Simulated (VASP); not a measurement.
# Local probes of CsSnBr3

Wanted: the field gradients at the nuclei of CsSnBr3. The cell has space group Pm-3m, a computed entry that need not be the common form of this compound. The start is a computed cell from the Materials Project.

Method: PBEsol; plane waves and PAW (Cs_sv, Sn_d, Br), in the first sound run; inputs show where later runs differ, in VASP 6.6.1.

### 1. Set-up

It takes space group Pm-3m (No. 221, cubic). The conventional cell has a = 5.839 Å, b = 5.839 Å, c = 5.839 Å, α = 90.00°, β = 90.00°, γ = 90.00°. Cs has 12 Br at 4.13 Å nearest. Sn has 6 Br at 2.92 Å nearest. Nearest to Br lie 2 Sn at 2.92 Å and 4 Cs at 4.13 Å. Farther neighbours and most contacts between anions are not listed.

Coordinates:

```
Cs Sn Br
1.0
     5.83901    0.00000    0.00000
     0.00000    5.83901    0.00000
     0.00000    0.00000    5.83901
Cs Sn Br
1 1 3
Direct
  0.00000 0.00000 0.00000
  0.50000 0.50000 0.50000
  0.50000 0.00000 0.50000
  0.50000 0.50000 0.00000
  0.00000 0.50000 0.50000
```

### 2. Relaxation

The atoms are relaxed first inside the given cell, which is kept (ISIF = 2), since values at the nuclei depend on the positions.

Contents of INCAR:

```
SYSTEM = CsSnBr3
PREC = Accurate
ENCUT = 400
EDIFF = 1E-06
NELM = 100
ISMEAR = 0
SIGMA = 0.05
LREAL = .FALSE.
ALGO = Normal
GGA = PS
NBANDS = 28
LWAVE = .FALSE.
LCHARG = .FALSE.
KPAR = 2
IBRION = 2
NSW = 60
ISIF = 2
EDIFFG = -0.01
```

Contents of POSCAR:

```
CsSnBr3
1.0
    5.8390056100      0.0000000000      0.0000000000
    0.0000000000      5.8390056100      0.0000000000
    0.0000000000      0.0000000000      5.8390056100
Cs Sn Br
1 1 3
Direct
    0.0000000000      0.0000000000      0.0000000000
    0.5000000000      0.5000000000      0.5000000000
    0.5000000000      0.0000000000      0.5000000000
    0.5000000000      0.5000000000      0.0000000000
    0.0000000000      0.5000000000      0.5000000000
```

Contents of KPOINTS:

```
Automatic mesh
0
Gamma
4 4 4
0 0 0
```

PAW data sets: Cs_sv, Sn_d and Br (PBE family, release 64).

The run is started by

```console
$ mpirun -np 2 vasp_std
```

Log:

```text
[banner, memory and clock lines left out]
running    2 mpi-ranks, on    1 nodes
 distrk:  each k-point on    1 cores,    2 groups
 distr:  one band on    1 cores,    1 groups

 POSCAR found type information on POSCAR CsSnBr
 POSCAR found :  3 types and       5 ions
|                                                                             |
|               ----> ADVICE to this user running VASP <----                  |
|                                                                             |
|     You enforced a specific xc type in the INCAR file but a different       |
|     [... a line on the potential file left out ...]
|     I HOPE YOU KNOW WHAT YOU ARE DOING!                                     |
|                                                                             |

 LDA part: xc-table for (Slater+PW92), standard interpolation
 POSCAR, INCAR and KPOINTS ok, starting setup
 FFT: planning ... GRIDC
 FFT: planning ... GRID_SOFT
 FFT: planning ... GRID
 WAVECAR not read
 entering main loop
       N       E                     dE             d eps       ncg     rms          rms(c)
DAV:   1     0.349251979158E+03    0.34925E+03   -0.16755E+04   560   0.125E+03
DAV:   2     0.278108221454E+02   -0.32144E+03   -0.31088E+03   672   0.285E+02
DAV:   3    -0.155919808584E+02   -0.43403E+02   -0.42514E+02   644   0.120E+02
DAV:   4    -0.171593956848E+02   -0.15674E+01   -0.15590E+01   700   0.275E+01
DAV:   5    -0.171952219634E+02   -0.35826E-01   -0.35802E-01   728   0.382E+00    0.516E+00
DAV:   6    -0.167675049970E+02    0.42772E+00   -0.75685E-01   784   0.494E+00    0.285E+00
DAV:   7    -0.167307345653E+02    0.36770E-01   -0.32325E-01   736   0.262E+00    0.946E-01
DAV:   8    -0.167357719946E+02   -0.50374E-02   -0.37500E-02   660   0.140E+00    0.161E-01
DAV:   9    -0.167361102324E+02   -0.33824E-03   -0.31203E-03   744   0.397E-01    0.763E-02
DAV:  10    -0.167364307265E+02   -0.32049E-03   -0.63332E-04   700   0.121E-01    0.443E-02
DAV:  11    -0.167364625504E+02   -0.31824E-04   -0.15489E-04   700   0.874E-02    0.893E-03
DAV:  12    -0.167364666331E+02   -0.40827E-05   -0.22519E-05   724   0.290E-02    0.103E-02
DAV:  13    -0.167364667066E+02   -0.73551E-07   -0.96784E-07   440   0.568E-03
   1 F= -.16736467E+02 E0= -.16736467E+02  d E =-.167365E+02
 curvature:   0.00 expect dE= 0.000E+00 dE for cont linesearch  0.000E+00
 trial: gam= 0.00000 g(F)=  0.000E+00 g(S)=  0.000E+00 ort = 0.000E+00 (trialstep = 0.100E+01)
 search vector abs. value=  0.100E-09
 reached required accuracy - stopping structural energy minimisation
```

Elapsed: 36 s, on 2 MPI ranks of AMD EPYC 7R43, shared host; peak memory 0.44 GiB; 70 s of CPU time.

Lines that name or quote the potential files are left out of all logs, and their timing lines are given in words.

Parts of OUTCAR (step 2):

```text
ion  position               nearest neighbor table
   1  0.000  0.000  0.000-
   2  0.500  0.500  0.500-   3 2.92   4 2.92   5 2.92   4 2.92   3 2.92   5 2.92
   3  0.500  0.000  0.500-   2 2.92   2 2.92
   4  0.500  0.500  0.000-   2 2.92   2 2.92
   5  0.000  0.500  0.500-   2 2.92   2 2.92

  LATTYP: Found a simple cubic cell.
 ALAT       =     5.8390056100

 Subroutine GETGRP returns: Found 48 space group operations
 (whereof 48 operations were pure point group operations)

The static configuration has the point symmetry O_h .

 Found     10 irreducible k-points:

   k-points           NKPTS =     10   k-points in BZ     NKDIM =     10   number of bands    NBANDS=     28

   dimension x,y,z NGX =    40 NGY =   40 NGZ =   40
   dimension x,y,z NGXF=    80 NGYF=   80 NGZF=   80

   ENCUT  =  400.0 eV  29.40 Ry    5.42 a.u.   9.52  9.52  9.52*2*pi/ulx,y,z

   NELECT =      44.0000    total number of electrons

 k-points in reciprocal lattice and weights: Automatic mesh
   0.00000000  0.00000000  0.00000000       0.016
   0.25000000  0.00000000  0.00000000       0.094
   0.50000000  0.00000000  0.00000000       0.047
   0.25000000  0.25000000  0.00000000       0.188
   0.50000000  0.25000000  0.00000000       0.188
   0.50000000  0.50000000  0.00000000       0.047
   0.25000000  0.25000000  0.25000000       0.125
   0.50000000  0.25000000  0.25000000       0.188
   0.50000000  0.50000000  0.25000000       0.094
   0.50000000  0.50000000  0.50000000       0.016

 average (electrostatic) potential at core
       1 -49.6581       2-105.4746       3 -64.0266       4 -64.0266       5 -64.0266

 E-fermi :   2.2483

 k-point     1 :       0.0000    0.0000    0.0000
  band No.  band energies     occupation
    ...
     18      -0.9311      2.00000
     19      -0.9311      2.00000
     20      -0.8003      2.00000
     21      -0.8003      2.00000
     22      -0.8003      2.00000
     23       4.1783      0.00000
     24       5.2711      0.00000
     25       5.2711      0.00000
     26       5.9036      0.00000
     27       5.9036      0.00000
    ...

 k-point     2 :       0.2500    0.0000    0.0000
  band No.  band energies     occupation
    ...
     18      -1.0141      2.00000
     19      -1.0033      2.00000
     20      -0.8678      2.00000
     21      -0.8678      2.00000
     22      -0.7049      2.00000
     23       4.7596      0.00000
     24       5.2143      0.00000
     25       5.6623      0.00000
     26       5.7349      0.00000
     27       6.1334      0.00000
    ...

 k-point     3 :       0.5000    0.0000    0.0000
  band No.  band energies     occupation
    ...
     18      -1.1127      2.00000
     19      -1.0717      2.00000
     20      -0.9195      2.00000
     21      -0.9195      2.00000
     22       0.0591      2.00000
     23       3.4700      0.00000
     24       5.6517      0.00000
     25       6.2498      0.00000
     26       6.3377      0.00000
     27       6.3385      0.00000
    ...

  Total       -0.8054840     -0.8054840     -0.8054840     -0.0000000      0.0000000      0.0000000
  in kB       -6.4826236     -6.4826236     -6.4826236     -0.0000000      0.0000000      0.0000000
  external PRESSURE =      -6.4826236 kB  Pullay stress =       0.0000000 kB

  energy-cutoff  :      400.00
  volume of cell :      199.07
      direct lattice vectors                 reciprocal lattice vectors
     5.839005610  0.000000000  0.000000000     0.171262038  0.000000000  0.000000000
     0.000000000  5.839005610  0.000000000     0.000000000  0.171262038  0.000000000
     0.000000000  0.000000000  5.839005610     0.000000000  0.000000000  0.171262038

 POSITION                                       TOTAL-FORCE (eV/Angst)
 -----------------------------------------------------------------------------------
      0.00000      0.00000      0.00000         0.000000      0.000000      0.000000
      2.91950      2.91950      2.91950         0.000000      0.000000      0.000000
      2.91950      0.00000      2.91950         0.000000      0.000000      0.000000
      2.91950      2.91950      0.00000         0.000000      0.000000      0.000000
      0.00000      2.91950      2.91950         0.000000      0.000000      0.000000
 -----------------------------------------------------------------------------------
    total drift:                                0.000000      0.000000     -0.000000

  FREE ENERGIE OF THE ION-ELECTRON SYSTEM (eV)
  ---------------------------------------------------
  free  energy   TOTEN  =       -16.7364667066 eV

  energy  without entropy=      -16.7364667066  energy(sigma->0) =      -16.73646671

 reached required accuracy - stopping structural energy minimisation

[... 3 further parts left out ...]
```

The PAW data sets were made with PBE, which is usual practice but a small mismatch for other functionals. The run keeps the 48 symmetry operations of its start, so it cannot find a distortion of lower symmetry.

The forces vanish from the start, and no atom moves.

This step gave:

- free energy (TOTEN): -16.74 eV
- Fermi energy: 2.248 eV
- pressure: -0.6483 GPa

The forces stay under 1e-4 eV/Å.

### 3. Local probes at LDA

This step: LDA; plane waves and PAW (Cs_sv, Sn_d, Br) (VASP 6.6.1).

Field gradients probe the charge near the nuclei, so LASPH is on and the cutoff is at least 1.4 times the default of the data sets; this run is at LDA.

Contents of INCAR:

```
SYSTEM = CsSnBr3
PREC = Accurate
ENCUT = 400
EDIFF = 1E-07
NELM = 100
ISMEAR = -1
SIGMA = 0.05
LREAL = .FALSE.
ALGO = Normal
GGA = CA
NBANDS = 28
LORBIT = 11
LWAVE = .FALSE.
LCHARG = .FALSE.
KPAR = 2
LEFG = .TRUE.
ICORELEVEL = 1
LASPH = .TRUE.
```

POSCAR is that of step 2.

Contents of KPOINTS:

```
Automatic mesh
0
Gamma
5 5 5
0 0 0
```

The run is started by

```console
$ mpirun -np 2 vasp_std
```

Log:

```text
[banner, memory and clock lines left out]
running    2 mpi-ranks, on    1 nodes
 distrk:  each k-point on    1 cores,    2 groups
 distr:  one band on    1 cores,    1 groups

 POSCAR found type information on POSCAR CsSnBr
 POSCAR found :  3 types and       5 ions
 [... a notice as in an earlier step ...]

 LDA part: xc-table for (Slater(with rela. corr.)+CA(PZ))
 , standard interpolation
 POSCAR, INCAR and KPOINTS ok, starting setup
 FFT: planning ... GRIDC
 FFT: planning ... GRID_SOFT
 FFT: planning ... GRID
 WAVECAR not read
 entering main loop
       N       E                     dE             d eps       ncg     rms          rms(c)
DAV:   1     0.353590201477E+03    0.35359E+03   -0.16728E+04   560   0.126E+03
DAV:   2     0.290499217106E+02   -0.32454E+03   -0.31244E+03   676   0.301E+02
DAV:   3    -0.165224158163E+02   -0.45572E+02   -0.45130E+02   636   0.124E+02
DAV:   4    -0.183544094129E+02   -0.18320E+01   -0.18223E+01   688   0.303E+01
DAV:   5    -0.184013300741E+02   -0.46921E-01   -0.46875E-01   720   0.445E+00    0.554E+00
DAV:   6    -0.179724387641E+02    0.42889E+00   -0.81125E-01   748   0.550E+00    0.302E+00
DAV:   7    -0.179304468546E+02    0.41992E-01   -0.29213E-01   736   0.266E+00    0.933E-01
DAV:   8    -0.179285584438E+02    0.18884E-02   -0.35791E-02   700   0.156E+00    0.167E-01
DAV:   9    -0.179281473167E+02    0.41113E-03   -0.36537E-03   824   0.401E-01    0.634E-02
DAV:  10    -0.179281622978E+02   -0.14981E-04   -0.29673E-04   712   0.911E-02    0.414E-02
DAV:  11    -0.179281522318E+02    0.10066E-04   -0.77847E-05   748   0.624E-02    0.898E-03
DAV:  12    -0.179281519151E+02    0.31669E-06   -0.96093E-06   700   0.139E-02    0.667E-03
DAV:  13    -0.179281519377E+02   -0.22563E-07   -0.42605E-07   668   0.358E-03
ion   1
     0.0000000     0.0000000     0.0000000    -0.0000000     0.0000000     0.0000000
     0.0000593     0.0000000     0.0000000    -0.0000000     0.0000000     0.0000000
     0.0000817     0.0000000     0.0000000    -0.0000000     0.0000000     0.0000000
     0.0001125     0.0000000     0.0000000    -0.0000000     0.0000000     0.0000000
     0.0001549     0.0000000     0.0000000    -0.0000000     0.0000000     0.0000000

     0.0000000     0.0000000     0.0000000    -0.0000000     0.0000000     0.0000000
     0.0000593     0.0000000     0.0000000    -0.0000000     0.0000000     0.0000000
     0.0000817     0.0000000     0.0000000    -0.0000000     0.0000000     0.0000000
     0.0001125     0.0000000     0.0000000    -0.0000000     0.0000000     0.0000000
     0.0001549     0.0000000     0.0000000    -0.0000000     0.0000000     0.0000000

ion   2
     0.0000000     0.0000000     0.0000000    -0.0000000    -0.0000000    -0.0000000
     0.0000571     0.0000000     0.0000000    -0.0000000    -0.0000000    -0.0000000
     0.0000787     0.0000000     0.0000000    -0.0000000    -0.0000000    -0.0000000
     0.0001083     0.0000000     0.0000000    -0.0000000    -0.0000000    -0.0000000
     0.0001492     0.0000000     0.0000000    -0.0000000    -0.0000000    -0.0000000

     0.0000000    -0.0000000    -0.0000000     0.0000000     0.0000000    -0.0000000
     0.0000571    -0.0000000    -0.0000000     0.0000000     0.0000000    -0.0000000
     0.0000787    -0.0000000    -0.0000000     0.0000000     0.0000000    -0.0000000
     0.0001083    -0.0000000    -0.0000000     0.0000000     0.0000000    -0.0000000
     0.0001492    -0.0000000    -0.0000000     0.0000000     0.0000000    -0.0000000

ion   3
     0.0000000    -0.0000000    -0.0000000     1.6724581     0.0000000     2.8967823
     0.0000501    -0.0000000    -0.0000000     1.6724580     0.0000000     2.8967823
     0.0000689    -0.0000000    -0.0000000     1.6724580     0.0000000     2.8967823
     0.0000949    -0.0000000    -0.0000000     1.6724580     0.0000000     2.8967822
     0.0001307    -0.0000000    -0.0000000     1.6724580     0.0000000     2.8967822

     0.0000000    -0.0000000     0.0000000    94.3727502     0.0000000   163.4583982
     0.0000501    -0.0000000     0.0000000    94.3682596     0.0000000   163.4506203
     0.0000689    -0.0000000     0.0000000    94.3657528     0.0000000   163.4462784
     0.0000949    -0.0000000     0.0000000    94.3616958     0.0000000   163.4392514
     0.0001307    -0.0000000     0.0000000    94.3551618     0.0000000   163.4279342

ion   4
     0.0000000     0.0000000    -0.0000000    -3.3449161    -0.0000000    -0.0000000
     0.0000501     0.0000000    -0.0000000    -3.3449161    -0.0000000    -0.0000000
     0.0000689     0.0000000    -0.0000000    -3.3449161    -0.0000000    -0.0000000
     0.0000949     0.0000000    -0.0000000    -3.3449160    -0.0000000    -0.0000000
     0.0001307     0.0000000    -0.0000000    -3.3449159    -0.0000000    -0.0000000

     0.0000000     0.0000000    -0.0000000  -188.7455005    -0.0000000    -0.0000000
     0.0000501     0.0000000    -0.0000000  -188.7365192    -0.0000000    -0.0000000
     0.0000689     0.0000000    -0.0000000  -188.7315056    -0.0000000    -0.0000000
     0.0000949     0.0000000    -0.0000000  -188.7233915    -0.0000000    -0.0000000
     0.0001307     0.0000000    -0.0000000  -188.7103236    -0.0000000    -0.0000000

ion   5
     0.0000000    -0.0000000    -0.0000000     1.6724581    -0.0000000    -2.8967823
     0.0000501    -0.0000000    -0.0000000     1.6724580    -0.0000000    -2.8967823
     0.0000689    -0.0000000    -0.0000000     1.6724580    -0.0000000    -2.8967823
     0.0000949    -0.0000000    -0.0000000     1.6724580    -0.0000000    -2.8967822
     0.0001307    -0.0000000    -0.0000000     1.6724580    -0.0000000    -2.8967822

     0.0000000     0.0000000     0.0000000    94.3727502     0.0000000  -163.4583982
     0.0000501     0.0000000     0.0000000    94.3682596     0.0000000  -163.4506203
     0.0000689     0.0000000     0.0000000    94.3657528     0.0000000  -163.4462784
     0.0000949     0.0000000     0.0000000    94.3616958     0.0000000  -163.4392514
     0.0001307     0.0000000     0.0000000    94.3551618     0.0000000  -163.4279342

   1 F= -.17928152E+02 E0= -.17928152E+02  d E =-.428216E-08
```

Run time: 30 s. Hardware: 2 MPI ranks; peak memory 0.35 GiB.

From OUTCAR (step 3):

```text
The static configuration has the point symmetry O_h .

 Found     10 irreducible k-points:

   NELECT =      44.0000    total number of electrons

 the core state eigenenergies are
   1-  1s -35783.7842  2s  -5607.1753  2p  -5028.5697  3s  -1160.5780  3p   -974.4790
       3d   -701.5800  4s   -213.6999  4p   -154.2207  4d    -67.6959
   2-  1s -29001.9967  2s  -4373.4360  2p  -3925.0686  3s   -839.5486  3p   -693.0977
       3d   -467.8222  4s   -128.2703  4p    -84.0270
   3-  1s -13308.5458  2s  -1725.1183  2p  -1520.5046  3s   -230.4454  3p   -165.8651
       3d    -59.1294
   4-  1s -13308.5458  2s  -1725.1183  2p  -1520.5046  3s   -230.4454  3p   -165.8651
       3d    -59.1294
   5-  1s -13308.5458  2s  -1725.1183  2p  -1520.5046  3s   -230.4454  3p   -165.8651
       3d    -59.1294

 E-fermi :   1.7692

 k-point     1 :       0.0000    0.0000    0.0000
  band No.  band energies     occupation
    ...
     18      -1.1182      2.00000
     19      -1.1182      2.00000
     20      -0.9858      2.00000
     21      -0.9858      2.00000
     22      -0.9858      2.00000
     23       3.7621      0.00000
     24       4.8959      0.00000
     25       4.8959      0.00000
     26       5.6126      0.00000
     27       5.6126      0.00000
    ...

 k-point     2 :       0.2000    0.0000    0.0000
  band No.  band energies     occupation
    ...
     18      -1.1745      2.00000
     19      -1.1720      2.00000
     20      -1.0358      2.00000
     21      -1.0358      2.00000
     22      -0.9659      2.00000
     23       4.1678      0.00000
     24       5.1347      0.00000
     25       5.2123      0.00000
     26       5.4783      0.00000
     27       5.7602      0.00000
    ...

  Total       -2.4949476     -2.4949476     -2.4949476      0.0000000      0.0000000     -0.0000000
  in kB      -20.0796127    -20.0796127    -20.0796127      0.0000000      0.0000000     -0.0000000
  external PRESSURE =     -20.0796127 kB  Pullay stress =       0.0000000 kB

  FREE ENERGIE OF THE ION-ELECTRON SYSTEM (eV)
  ---------------------------------------------------
  free  energy   TOTEN  =       -17.9281519377 eV

  energy  without entropy=      -17.9281519334  energy(sigma->0) =      -17.92815194

 Electric field gradients after diagonalization (V/A^2)
 (convention: |V_zz| > |V_xx| > |V_yy|)
----------------------------------------------------------------------
 ion       V_xx      V_yy      V_zz     asymmetry (V_yy - V_xx)/ V_zz
----------------------------------------------------------------------
   1      -0.000    -0.000    -0.000      -0.723
   2       0.000    -0.000    -0.000       0.998
   3    -119.282  -119.282   238.564       0.000
   4    -119.282  -119.282   238.564       0.000
   5    -119.282  -119.282   238.564       0.000
----------------------------------------------------------------------

 total charge
# of ion       s       p       d       tot
------------------------------------------
    1        1.887   4.665   0.013   6.565
    2        1.409   0.603  10.003  12.015
    3        1.607   3.195   0.010   4.812
    4        1.607   3.195   0.010   4.812
    5        1.607   3.195   0.010   4.812
--------------------------------------------------
tot          8.118  14.852  10.045  33.015

[... 8 parts as in an earlier step ...]

[... 5 further parts left out ...]
```

The PAW data sets were made with PBE, though LDA sets exist; this is a small mismatch.

Numbers from this step:

```
free energy (TOTEN) : -17.93 eV
Fermi energy        : 1.769 eV
pressure            : -2.008 GPa
```

Ordered as |Vzz| ≥ |Vxx| ≥ |Vyy|, the program's way. Electric field gradients, by row:

| atom | Vxx (V/Å²) | Vyy (V/Å²) | Vzz (V/Å²) | asymmetry |
| --- | --- | --- | --- | --- |
| Cs1 | 0 | 0 | 0 | - |
| Sn2 | 0 | 0 | 0 | - |
| Br3 | -119.3 | -119.3 | 238.6 | 0 |
| Br4 | -119.3 | -119.3 | 238.6 | 0 |
| Br5 | -119.3 | -119.3 | 238.6 | 0 |

The largest gradient is 238.6 V/Å², at Br3.

(Part 1 of 3 ends here.)

[Lines on the potential files, build, host, timing and source positions are cut from VASP's logs without a mark.]

[Logs are printed without paths, hosts, clocks, repeated set-up lines and the standing remarks that a program may print on its own settings, such as how far it seeks lower states.]

[Hosts, paths, dates, database ids (printed as entryN), source tags and the programs' standing remarks are cut or masked in the printed files.]
